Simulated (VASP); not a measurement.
# ZrOs (Cmmm) in VASP: further runs, part 3 of 3

VASP 6.6.1. Earlier steps stand in the parts before.

### Step 6. Single point, PBEsol (strain +0.0250 x Voigt [0, 0, 0, 0, 1, 0])

INCAR reads:

```
ALGO = Fast ; EDIFF = 1E-6
ENCUT = 520 ; GGA = PS
ISIF = 2 ; ISMEAR = 0
LASPH = T ; LCHARG = F
LREAL = F ; LWAVE = F
NBANDS = 17 ; NELM = 80
PREC = Accurate ; SIGMA = 0.15
```

KPOINTS reads:

```
k-points
0
Gamma
  14 14 14
```

POSCAR reads:

```
ZrOs
1.0
    3.2630000000      0.0000000000      0.0407875000
    0.0000000000      3.2630000000      0.0000000000
    0.0407875000      0.0000000000      3.2630000000
Zr Os
1 1
Direct
    0.5000000000      0.5000000000      0.5000000000
    0.0000000000      0.0000000000      0.0000000000
```

Potentials or basis: VASP PAW PBE potentials, release 64 (Zr_sv, Os).

Launch:

```sh
$ cat potpaw_PBE.64/Zr_sv/POTCAR potpaw_PBE.64/Os/POTCAR > POTCAR
$ mpirun -np 1 vasp_std > vasp.out
```

OUTCAR:

```text
EDIFF = 1E-6
   ENCUT = 520
   GGA = PS
   ISIF = 2
   ISMEAR = 0
   LASPH = T
   LREAL = F
   NELM = 80
   PREC = Accurate

 ion  position               nearest neighbor table
   1  0.500  0.500  0.500-   2 2.80   2 2.80   2 2.80   2 2.80   2 2.85   2 2.85   2 2.85   2 2.85

   2  0.000  0.000  0.000-   1 2.80   1 2.80   1 2.80   1 2.80   1 2.85   1 2.85   1 2.85   1 2.85

  LATTYP: Found a base centered orthorhombic cell.
 ALAT       =     4.5568966183
 B/A-ratio  =     1.0253164557
 C/A-ratio  =     0.7160574999

  Lattice vectors:

 A1 = (  -3.2630000000,   0.0000000000,  -0.0407875000)
 A2 = (   0.0407875000,   0.0000000000,   3.2630000000)
 A3 = (   0.0000000000,   3.2630000000,   0.0000000000)

Analysis of symmetry for initial positions (statically):
=====================================================================
 Subroutine PRICEL returns:
 Original cell was already a primitive cell.

 Routine SETGRP: Setting up the symmetry group for a
 base centered orthorhombic supercell.

 Subroutine GETGRP returns: Found  8 space group operations
 (whereof  8 operations were pure point group operations)
 out of a pool of  8 trial point group operations.

The static configuration has the point symmetry D_2h.

Analysis of symmetry for dynamics (positions and initial velocities):
=====================================================================
 Subroutine PRICEL returns:
 Original cell was already a primitive cell.

 Routine SETGRP: Setting up the symmetry group for a
 base centered orthorhombic supercell.

 Subroutine GETGRP returns: Found  8 space group operations
 (whereof  8 operations were pure point group operations)
 out of a pool of  8 trial point group operations.

The dynamic configuration has the point symmetry D_2h.

 Subroutine INISYM returns: Found  8 space group operations
 (whereof  8 operations are pure point group operations),
 and found     1 'primitive' translations

[... 108 lines left out ...]
   EFERMI =   0.00;   METHOD = LEGACY
   ISMEAR =     0;   SIGMA  =   0.15  broadening in eV -4-tet -1-fermi 0-gaus
   EFERMI_NEDOS =   21; number of points for ismear=-14 and -15
   IALGO  =     68    algorithm
   IMIX   =      4    mixing-type and parameters
     AMIX     =   0.40;   BMIX     =  1.00
     AMIX_MAG =   1.60;   BMIX_MAG =  1.00
  volume/ion in A,a.u.               =      17.37       117.21
  Fermi-wavevector in a.u.,A,eV,Ry     =   1.361937  2.573688 25.237074  1.854873
  Thomas-Fermi vector in A             =   2.488470
   LORBIT       =      0    0 simple, 1 ext, 2 COOP (PROOUT), +10 PAW based schemes
   GGA     = PS    functional components
   LHFCALC =     F    Hartree Fock is set to
   AEXX    =    0.0000 exact exchange contribution
   IVDW    =     0    specifies the selected vdW correction
   LEPSILON=     F    determine dielectric tensor
   LRPA    =     F    only Hartree local field effects (RPA)
 non-spin polarized calculation
 RMM-DIIS sequential band-by-band and
 Gauss-broadening in eV      SIGMA  =   0.15
  energy-cutoff  :      520.00
  volume of cell :       34.74
 maximum number of plane-waves:       960
   NGX = 13   NGY = 13   NGZ = 13

 number of electron      20.0000000 magnetization

 Free energy of the ion-electron system (eV)
  ---------------------------------------------------
  ext. energy  EPLUGINS =         0.00000000
  ---------------------------------------------------
  free energy    TOTEN  =       -22.41178833 eV

  energy without entropy =      -22.40826848  energy(sigma->0) =      -22.41002841

 E-fermi :   9.6562     XC(G=0): -12.7641

 val. band max:        9.6500448070   @ k =   0.1429   0.5000  -0.0000
 cond. band min:       9.6681472901   @ k =  -0.4286   0.0000   0.1429
 fundamental gap:      0.0181024831
 Fermi energy:         9.6561615642

 k-point     1 :       0.0000    0.0000    0.0000
  band No.  band energies     occupation
      1     -38.9584      2.00000
      2     -16.8551      2.00000
      3     -16.8464      2.00000
      4     -16.8374      2.00000
      5       1.6908      2.00000
      6       4.4855      2.00000
[... 457 lines left out ...]
      4     -16.8161      2.00000
      5       4.9260      2.00000
      6       5.8777      2.00000
[... 9 lines left out ...]
     16      15.3762      0.00000
     17      22.6299      0.00000

 [... further k-points ...]
[... 5 lines left out ...]
  --------------------------------------------------------------------------------------
  -------------------------------------------------------------------------------------
  Total       -0.6601704     -0.6467094     -0.6601704      0.0000000      0.0000000     -0.4989039
  in kB      -30.4497163    -29.8288402    -30.4497163      0.0000000      0.0000000    -23.0114594
  external PRESSURE =     -30.2427576 kB  Pullay stress =       0.0000000 kB

 VOLUME and BASIS-vectors are now :
 -----------------------------------------------------------------------------
  energy-cutoff  :      520.00
  volume of cell :       34.74
      direct lattice vectors                 reciprocal lattice vectors
     3.263000000  0.000000000  0.040787500     0.306514335  0.000000000 -0.003831429
     0.000000000  3.263000000  0.000000000     0.000000000  0.306466442  0.000000000
     0.040787500  0.000000000  3.263000000    -0.003831429  0.000000000  0.306514335

 POSITION                                       TOTAL-FORCE (eV/Angst)
 -----------------------------------------------------------------------------------
      1.65189      1.63150      1.65189         0.000000      0.000000      0.000000
      0.00000      0.00000      0.00000        -0.000000      0.000000      0.000000
 -----------------------------------------------------------------------------------
    total drift:                                0.000000     -0.000000     -0.000000

  FREE ENERGIE OF THE ION-ELECTRON SYSTEM (eV)
  ---------------------------------------------------
  free  energy   TOTEN  =       -22.4117883333 eV

  energy  without entropy=      -22.4082684848  energy(sigma->0) =      -22.41002841
```

OSZICAR:

```text
N       E                     dE             d eps       ncg     rms          rms(c)
DAV:   1     0.147757269954E+03    0.14776E+03   -0.10596E+04 16264   0.116E+03
DAV:   2    -0.141345420584E+02   -0.16189E+03   -0.15445E+03 17280   0.348E+02
DAV:   3    -0.231544423731E+02   -0.90199E+01   -0.89026E+01 25697   0.676E+01
[... 11 lines left out ...]
RMM:  15    -0.224117811451E+02   -0.74038E-05   -0.74604E-05 25576   0.500E-02    0.196E-02
RMM:  16    -0.224117842481E+02   -0.31030E-05   -0.31833E-05 21245   0.303E-02    0.146E-02
RMM:  17    -0.224117864591E+02   -0.22110E-05   -0.19814E-05 21084   0.255E-02    0.759E-03
RMM:  18    -0.224117875117E+02   -0.10525E-05   -0.10345E-05 14885   0.147E-02    0.437E-03
RMM:  19    -0.224117883333E+02   -0.82168E-06   -0.72402E-06 14731   0.117E-02
   1 F= -.22411788E+02 E0= -.22410028E+02  d E =-.351985E-02
```

stdout:

```text
POSCAR found type information on POSCAR ZrOs
 POSCAR found :  2 types and       2 ions
 scaLAPACK will be used
 -----------------------------------------------------------------------------
|                                                                             |
|                                                                             |
[... 24 lines left out ...]
WARNING in EDDRMM: call to ZHEGV failed, returncode =   6  3     15
WARNING in EDDRMM: call to ZHEGV failed, returncode =   8  4      8
WARNING in EDDRMM: call to ZHEGV failed, returncode =   6  3     11
WARNING in EDDRMM: call to ZHEGV failed, returncode =   6  3      5
WARNING in EDDRMM: call to ZHEGV failed, returncode =   6  3     12
WARNING in EDDRMM: call to ZHEGV failed, returncode =   6  3     12
WARNING in EDDRMM: call to ZHEGV failed, returncode =   6  3      9
WARNING in EDDRMM: call to ZHEGV failed, returncode =   6  3     13
```

Wall time 8.1 min (1 thread of Oxide Virtual Turin-like, shared host); peak memory 0.35 GiB.

Results:

```
Free energy            : -22.4118 eV
Pressure               : -3.0 GPa
Band gap on the k mesh : zero (bands 10 and 11 overlap by 1.35 eV)
```

Stress tensor (GPa, compression positive):
```
-3.04  0.00 -2.30
 0.00 -2.98  0.00
-2.30  0.00 -3.04
```

Levels at points of the mesh, in eV from the Fermi level:
```csv
k point,band 6,band 7,band 8,band 9,band 10,band 11,band 12,band 13,band 14,band 15
"(0.00, 0.00, 0.00)",-5.17,-5.16,-1.71,-1.57,-1.40,2.17,2.18,5.06,5.24,5.44
"(0.50, 0.00, 0.00)",-3.51,-3.48,-1.63,-1.63,-1.10,-0.65,1.01,1.02,1.05,3.43
"(0.00, 0.50, 0.00)",-3.51,-3.47,-1.65,-1.62,-1.09,-0.66,0.98,1.04,1.05,3.42
"(0.50, 0.50, 0.00)",-4.95,-3.28,-3.28,0.53,0.61,1.24,1.24,2.84,5.12,5.63
"(0.50, 0.00, 0.50)",-4.95,-3.34,-3.22,0.52,0.60,1.05,1.43,2.85,5.12,5.51
"(0.50, 0.50, 0.50)",-2.85,-2.78,-2.20,-2.12,-2.03,0.62,0.62,3.90,5.29,5.30
```

Caveat: the cell differs from its parent crystal (strain +0.0250 x Voigt [0, 0, 0, 0, 1, 0]); the cell stands under tension; the PAW data sets were made with another functional, which shifts forces and pressure a little; spin-orbit coupling is left out, which moves the levels of the heavy elements.

### Step 7. Single point, PBEsol (strain +0.0150 x Voigt [0, 0, 0, 0, 1, 0])

INCAR reads:

```
  ALGO = Fast
  EDIFF = 1E-6
  ENCUT = 520
  GGA = PS
  ISIF = 2
  ISMEAR = 0
  LASPH = T
  LCHARG = F
  LREAL = F
  LWAVE = F
  NBANDS = 17
  NELM = 60
  PREC = Accurate
  SIGMA = 0.15
```

KPOINTS is that of step 6.

POSCAR reads:

```
ZrOs
1.0
    3.2630000000      0.0000000000      0.0244725000
    0.0000000000      3.2630000000      0.0000000000
    0.0244725000      0.0000000000      3.2630000000
Zr Os
1 1
Direct
    0.5000000000      0.5000000000      0.5000000000
    0.0000000000      0.0000000000      0.0000000000
```

Launch:

```sh
$ cat potpaw_PBE.64/Zr_sv/POTCAR potpaw_PBE.64/Os/POTCAR > POTCAR
$ mpirun -np 1 vasp_std > vasp.out
```

Run time: 4.9 min. Hardware: 1 thread of Oxide Virtual Turin-like, shared host; peak memory 0.35 GiB.

The run converged. Its results:

```
Free energy            : -22.4157 eV
Pressure               : -3.1 GPa
Band gap on the k mesh : zero (bands 10 and 11 overlap by 1.34 eV)
```

Stress tensor (GPa, compression positive):
```
-3.10  0.00 -1.38
 0.00 -3.08  0.00
-1.38  0.00 -3.10
```

Levels at points of the mesh, in eV from the Fermi level:
```tsv
k point	band 6	band 7	band 8	band 9	band 10	band 11	band 12	band 13	band 14	band 15
(0.00, 0.00, 0.00)	-5.17	-5.16	-1.64	-1.56	-1.46	2.17	2.17	5.13	5.24	5.36
(0.50, 0.00, 0.00)	-3.51	-3.47	-1.63	-1.63	-1.09	-0.65	1.01	1.02	1.05	3.43
(0.00, 0.50, 0.00)	-3.51	-3.47	-1.64	-1.62	-1.09	-0.65	0.99	1.03	1.05	3.43
(0.50, 0.50, 0.00)	-4.94	-3.28	-3.28	0.53	0.61	1.24	1.24	2.84	5.12	5.64
(0.50, 0.00, 0.50)	-4.95	-3.31	-3.24	0.53	0.61	1.13	1.35	2.84	5.12	5.56
(0.50, 0.50, 0.50)	-2.85	-2.81	-2.17	-2.12	-2.07	0.62	0.62	3.90	5.30	5.30
```

Caveat: the cell differs from its parent crystal (strain +0.0150 x Voigt [0, 0, 0, 0, 1, 0]); the cell stands under tension; the PAW data sets were made with another functional, which shifts forces and pressure a little; spin-orbit coupling is left out, which moves the levels of the heavy elements.

### Step 8. Overview

```csv
cell,gap on the mesh (eV),pressure (GPa)
"a = 3.263 Å, angles 90.0, 88.3, 90.0°, 2 atoms",none,-3.0
"a = 3.263 Å, angles 90.0, 91.1, 90.0°, 2 atoms",none,-3.1
"a = 3.263 Å, angles 90.0, 89.4, 90.0°, 2 atoms",none,-3.1
"a = 3.263 Å, angles 90.0, 88.0, 90.0°, 2 atoms",none,-2.9
"a = 3.263 Å, angles 90.0, 88.6, 90.0°, 2 atoms",none,-3.0
"a = 3.263 Å, angles 90.0, 89.1, 90.0°, 2 atoms",none,-3.1
```

Alike in all rows: task single point; level PBEsol; potentials or basis VASP PAW PBE potentials, release 64 (Zr_sv, Os); no spin polarisation; k mesh 14 × 14 × 14; cutoff (eV) 520; smearing gaussian 0.15 eV.

Caveats: the PAW data sets were made with another functional, which shifts forces and pressure a little; spin-orbit coupling is left out, which moves the levels of the heavy elements; the cell stands under tension (at least some runs).

Absolute energies hang on the potentials; compare differences alone.

The gap in the log of VASP goes by the Fermi energy; the results here count the filled bands.